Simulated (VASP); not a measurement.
# YHg2 (P6/mmm) in VASP: a series of runs

The runs below take YHg2 through electric field gradients, with PBEsol.

Program: VASP 6.6.1. These are calculated values, not measurements. Logs are shortened: lines on timing, memory, paths and dates and some standing lists are left out, and cuts for length are marked.

**1. The cell of the first run**

Symmetry: P6/mmm, No. 191, hexagonal system. The conventional cell has a = 4.866 Å, b = 4.866 Å, c = 3.536 Å, α = 90.00°, β = 90.00°, γ = 120.00°. Y (site symmetry 6/mmm) has 12 Hg at 3.32 Å and 2 Y at 3.54 Å within 4.4 Å. Within 3.7 Å of Hg (site symmetry -6m2) lie 5 Hg at 2.81 to 3.54 Å and 6 Y at 3.32 Å.

**2. Electric field gradients, PBEsol (equal xx and yy strain of +2 %)**

INCAR

```
PREC = Accurate
ENCUT = 400
EDIFF = 1E-8
ISMEAR = -1
SIGMA = 0.03
LREAL = F
LASPH = T
NELM = 120
ALGO = Normal
ISIF = 2
LWAVE = F
LCHARG = F
GGA = PS
LEFG = T
NBANDS = 24
GGA_COMPAT = F
```

KPOINTS

```
Automatic mesh
0
Gamma
  10 10 12
```

POSCAR

```
YHg2
1.0
    4.8664212360      0.0000000000      0.0000000000
   -2.4332106180      4.2144444159      0.0000000000
    0.0000000000      0.0000000000      3.5360000000
Y Hg
1 2
Direct
    0.0000000000      0.0000000000      0.0000000000
    0.3333333333      0.6666666667      0.5000000000
    0.6666666667      0.3333333333      0.5000000000
```

Potentials or basis: VASP PAW PBE potentials, release 64 (Y_sv, Hg).

Launch:

```
> cat potpaw_PBE.64/Y_sv/POTCAR potpaw_PBE.64/Hg/POTCAR > POTCAR
> mpirun -np 1 vasp_std > vasp.out
```

OUTCAR:

```text
PREC = Accurate
   ENCUT = 400
   EDIFF = 1E-8
   ISMEAR = -1
   LREAL = F
   LASPH = T
   NELM = 120
   ISIF = 2
   GGA = PS

 ion  position               nearest neighbor table
   1  0.000  0.000  0.000-   2 3.32   3 3.32   2 3.32   3 3.32   3 3.32   3 3.32   2 3.32   2 3.32
                             3 3.32   3 3.32   2 3.32   2 3.32
   2  0.333  0.667  0.500-   3 2.81   3 2.81   3 2.81   1 3.32   1 3.32   1 3.32   1 3.32   1 3.32
                             1 3.32
   3  0.667  0.333  0.500-   2 2.81   2 2.81   2 2.81   1 3.32   1 3.32   1 3.32   1 3.32   1 3.32
                             1 3.32

  LATTYP: Found a hexagonal cell.
 ALAT       =     4.8664212360
 C/A-ratio  =     0.7266119862

  Lattice vectors:

 A1 = (   4.8664212360,   0.0000000000,   0.0000000000)
 A2 = (  -2.4332106180,   4.2144444159,   0.0000000000)
 A3 = (   0.0000000000,   0.0000000000,   3.5360000000)

Analysis of symmetry for initial positions (statically):
=====================================================================
 Subroutine PRICEL returns:
 Original cell was already a primitive cell.

 Routine SETGRP: Setting up the symmetry group for a
 hexagonal supercell.

 Subroutine GETGRP returns: Found 24 space group operations
 (whereof 24 operations were pure point group operations)
 out of a pool of 24 trial point group operations.

The static configuration has the point symmetry D_6h.

Analysis of symmetry for dynamics (positions and initial velocities):
=====================================================================
 Subroutine PRICEL returns:
 Original cell was already a primitive cell.

 Routine SETGRP: Setting up the symmetry group for a
 hexagonal supercell.

 Subroutine GETGRP returns: Found 24 space group operations
 (whereof 24 operations were pure point group operations)
 out of a pool of 24 trial point group operations.

The dynamic configuration has the point symmetry D_6h.

 Subroutine INISYM returns: Found 24 space group operations
 (whereof 24 operations are pure point group operations),
 and found     1 'primitive' translations

----------------------------------------------------------------------------------------

                                     Primitive cell

  volume of cell :      72.5207

  direct lattice vectors                    reciprocal lattice vectors
     4.866421236  0.000000000  0.000000000     0.205489815  0.118639600  0.000000000
    -2.433210618  4.214444416  0.000000000     0.000000000  0.237279200  0.000000000
     0.000000000  0.000000000  3.536000000     0.000000000  0.000000000  0.282805430

  length of vectors
     4.866421236  4.866421236  3.536000000     0.237279200  0.237279200  0.282805430

  position of ions in fractional coordinates (direct lattice)
     0.000000000  0.000000000  0.000000000
     0.333333333  0.666666667  0.500000000
     0.666666667  0.333333333  0.500000000

  ion indices of the primitive-cell ions
   primitive index   ion index
                 1           1
                 2           2
                 3           3

----------------------------------------------------------------------------------------

 KPOINTS: Automatic mesh

Automatic generation of k-mesh.
 Grid dimensions read from file:
 generate k-points for:   10   10   12

 Generating k-lattice:

  Cartesian coordinates                     Fractional coordinates (reciprocal lattice)
     0.020548982  0.011863960  0.000000000     0.100000000 -0.000000000  0.000000000
     0.000000000  0.023727920  0.000000000     0.000000000  0.100000000  0.000000000
     0.000000000  0.000000000  0.023567119     0.000000000  0.000000000  0.083333333

  Length of vectors
     0.023727920  0.023727920  0.023567119

  Shift w.r.t. Gamma in fractional coordinates (k-lattice)
     0.000000000  0.000000000  0.000000000

 Subroutine IBZKPT returns following result:
 ===========================================

 Found     98 irreducible k-points:

 Following reciprocal coordinates:
            Coordinates               Weight
  0.000000  0.000000  0.000000      1.000000
  0.100000 -0.000000  0.000000      6.000000
  0.200000 -0.000000  0.000000      6.000000
  0.300000  0.000000  0.000000      6.000000
  0.400000  0.000000  0.000000      6.000000
  0.500000  0.000000  0.000000      3.000000
[... 16 lines left out ...]
  0.300000  0.100000  0.083333     24.000000
  0.400000  0.100000  0.083333     24.000000
 [... further k-points ...]
   k-points           NKPTS =     98   k-points in BZ     NKDIM =     98   number of bands    NBANDS=     24
   number of dos      NEDOS =    301   number of ions     NIONS =      3
   total plane-waves  NPLWV =  24576
   dimension x,y,z NGX =    32 NGY =   32 NGZ =   24
   dimension x,y,z NGXF=    64 NGYF=   64 NGZF=   48
   ions per type =               1   2
   NGX,Y,Z   is equivalent  to a cutoff of  10.93, 10.93, 11.28 a.u.
   NGXF,Y,Z  is equivalent  to a cutoff of  21.86, 21.86, 22.57 a.u.
 SYSTEM =  unknown system
   PREC   = accura    normal or accurate (medium, high low for compatibility)
   ISTART =      0    job   : 0-new  1-cont  2-samecut
   ICHARG =      2    charge: 1-file 2-atom 10-const
   ISPIN  =      1    spin polarized calculation?
   LNONCOLLINEAR =      F non collinear calculations
   LSORBIT =      F    spin-orbit coupling
   LASPH  =      T    aspherical Exc in radial PAW
   ENCUT  =  400.0 eV  29.40 Ry    5.42 a.u.   7.94  7.94  5.77*2*pi/ulx,y,z
   NELM   =    120;   NELMIN=  2; NELMDL= -5     # of ELM steps
   EDIFF  = 0.1E-07   stopping-criterion for ELM
   LREAL  =      F    real-space projection
   EDIFFG = 0.1E-06   stopping-criterion for IOM
   NSW    =      0    number of steps for IOM
   IBRION =     -1    ionic relax: 0-MD 1-quasi-New 2-CG
   NFREE  =      0    steps in history (QN), initial steepest desc. (CG)
   ISIF   =      2    stress and relaxation
   ISYM   =      2    0-nonsym 1-usesym 2-fastsym
   POTIM  = 0.5000    time-step for ionic-motion
   TEBEG  =    0.0;   TEEND  =   0.0 temperature during run
   PSTRESS=    0.0 pullay stress
   NELECT =      35.0000    total number of electrons
   NUPDOWN=      -1.0000    fix difference up-down
   EMIN   =  10.00;   EMAX   =-10.00  energy-range for DOS
   EFERMI =   0.00;   METHOD = LEGACY
   ISMEAR =    -1;   SIGMA  =   0.03  broadening in eV -4-tet -1-fermi 0-gaus
   EFERMI_NEDOS =   21; number of points for ismear=-14 and -15
   IALGO  =     38    algorithm
   IMIX   =      4    mixing-type and parameters
     AMIX     =   0.40;   BMIX     =  1.00
     AMIX_MAG =   1.60;   BMIX_MAG =  1.00
  volume/ion in A,a.u.               =      24.17       163.13
  Fermi-wavevector in a.u.,A,eV,Ry     =   1.284133  2.426660 22.435982  1.648998
  Thomas-Fermi vector in A             =   2.416345
   LORBIT       =      0    0 simple, 1 ext, 2 COOP (PROOUT), +10 PAW based schemes
   GGA     = PS    functional components
   LHFCALC =     F    Hartree Fock is set to
   AEXX    =    0.0000 exact exchange contribution
   IVDW    =     0    specifies the selected vdW correction
   LEPSILON=     F    determine dielectric tensor
   LRPA    =     F    only Hartree local field effects (RPA)
 non-spin polarized calculation
  energy-cutoff  :      400.00
  volume of cell :       72.52
 maximum number of plane-waves:      1332
 NGX is ok and might be reduce to    32
   NGX = 15   NGY = 15   NGZ = 11

 number of electron      35.0000004 magnetization

 Free energy of the ion-electron system (eV)
  ---------------------------------------------------
  ext. energy  EPLUGINS =         0.00000000
  ---------------------------------------------------
  free energy    TOTEN  =        -9.54308402 eV

  energy without entropy =       -9.53738710  energy(sigma->0) =       -9.54023556

 E-fermi :   3.6973     XC(G=0): -10.8991

 val. band max:        3.6856998059   @ k =   0.0000   0.0000   0.0833
 cond. band min:       3.7094809843   @ k =   0.1000   0.1000   0.2500
 fundamental gap:      0.0237811784
 Fermi energy:         3.6972918981

 k-point     1 :       0.0000    0.0000    0.0000
  band No.  band energies     occupation
      1     -39.5860      2.00000
      2     -19.5846      2.00000
      3     -19.5846      2.00000
      4     -19.3896      2.00000
      5      -5.3408      2.00000
      6      -4.2658      2.00000
[... 16 lines left out ...]
     23       8.1081      0.00000
     24       8.4058      0.00000
[... 598 lines left out ...]
      2     -19.6045      2.00000
      3     -19.5869      2.00000
      4     -19.4138      2.00000
      5      -4.7840      2.00000
      6      -4.4787      2.00000
[... 16 lines left out ...]
     23       8.5715      0.00000
     24      11.2335      0.00000

 [... further k-points ...]
[... 5 lines left out ...]
  --------------------------------------------------------------------------------------
  -------------------------------------------------------------------------------------
  Total       -1.1120515     -1.1120515     -1.4404320      0.0000000      0.0000000      0.0000000
  in kB      -24.5681928    -24.5681928    -31.8229962      0.0000000      0.0000000      0.0000000
  external PRESSURE =     -26.9864606 kB  Pullay stress =       0.0000000 kB

 VOLUME and BASIS-vectors are now :
 -----------------------------------------------------------------------------
  energy-cutoff  :      400.00
  volume of cell :       72.52
      direct lattice vectors                 reciprocal lattice vectors
     4.866421236  0.000000000  0.000000000     0.205489815  0.118639600  0.000000000
    -2.433210618  4.214444416  0.000000000     0.000000000  0.237279200  0.000000000
     0.000000000  0.000000000  3.536000000     0.000000000  0.000000000  0.282805430

 POSITION                                       TOTAL-FORCE (eV/Angst)
 -----------------------------------------------------------------------------------
      0.00000      0.00000      0.00000        -0.000000      0.000000      0.000000
     -0.00000      2.80963      1.76800         0.000000      0.000000      0.000000
      2.43321      1.40481      1.76800        -0.000000     -0.000000     -0.000000
 -----------------------------------------------------------------------------------
    total drift:                               -0.000000      0.000000      0.000000

  FREE ENERGIE OF THE ION-ELECTRON SYSTEM (eV)
  ---------------------------------------------------
  free  energy   TOTEN  =        -9.5430840157 eV

  energy  without entropy=       -9.5373871025  energy(sigma->0) =       -9.54023556

 Electric field gradients (V/A^2)
---------------------------------------------------------------------
 ion       V_xx      V_yy      V_zz      V_xy      V_xz      V_yz
---------------------------------------------------------------------
   1       9.238     9.237   -18.475    -0.000     0.000     0.000
   2    -160.321  -160.320   320.640     0.001     0.000     0.000
   3    -160.321  -160.320   320.640     0.001     0.000    -0.000
---------------------------------------------------------------------

 Electric field gradients after diagonalization (V/A^2)
 (convention: |V_zz| > |V_xx| > |V_yy|)
----------------------------------------------------------------------
 ion       V_xx      V_yy      V_zz     asymmetry (V_yy - V_xx)/ V_zz
----------------------------------------------------------------------
   1       9.238     9.237   -18.475       0.000
   2    -160.321  -160.319   320.640       0.000
   3    -160.321  -160.319   320.640       0.000
----------------------------------------------------------------------

           NMR quadrupolar parameters

 Cq : quadrupolar parameter    Cq=e*Q*V_zz/h
 eta: asymmetry parameters     (V_yy - V_xx)/ V_zz
 Q  : nuclear electric quadrupole moment in mb (millibarn)
----------------------------------------------------------------------
 ion       Cq(MHz)       eta       Q (mb)
----------------------------------------------------------------------
   1      -0.045       0.000       1.000
   2       0.775       0.000       1.000
   3       0.775       0.000       1.000
----------------------------------------------------------------------
```

Run time: 90 s. Hardware: 1 thread of Intel Xeon (Emerald Rapids), shared host; peak memory 0.26 GiB.

Results:

```
Free energy                             : -9.5431 eV
Pressure                                : -2.7 GPa
Band gap on the k mesh                  : zero (an odd number of electrons rules out a gap without spin polarisation)
Largest electric field gradient by atom : Y -18.5; Hg +320.6 V/Å²
```

Electric field gradients, principal values (V/Å²):
```
atom     least    middle  greatest (by size)
 1 Y     9.237     9.238             -18.475
2 Hg  -160.319  -160.321             320.640
3 Hg  -160.319  -160.321             320.640
```

Caveat: the cell differs from its parent crystal (equal xx and yy strain of +2 %); without QUAD_EFG the Cq values of the log hold for a quadrupole moment of 1 mb, not for the nuclei; the PAW data sets were made with another functional, which shifts forces and pressure a little; spin-orbit coupling is left out, which moves the levels of the heavy elements.

[end of part 1 of 2]

The gap in the log of VASP goes by the Fermi energy; the results here count the filled bands.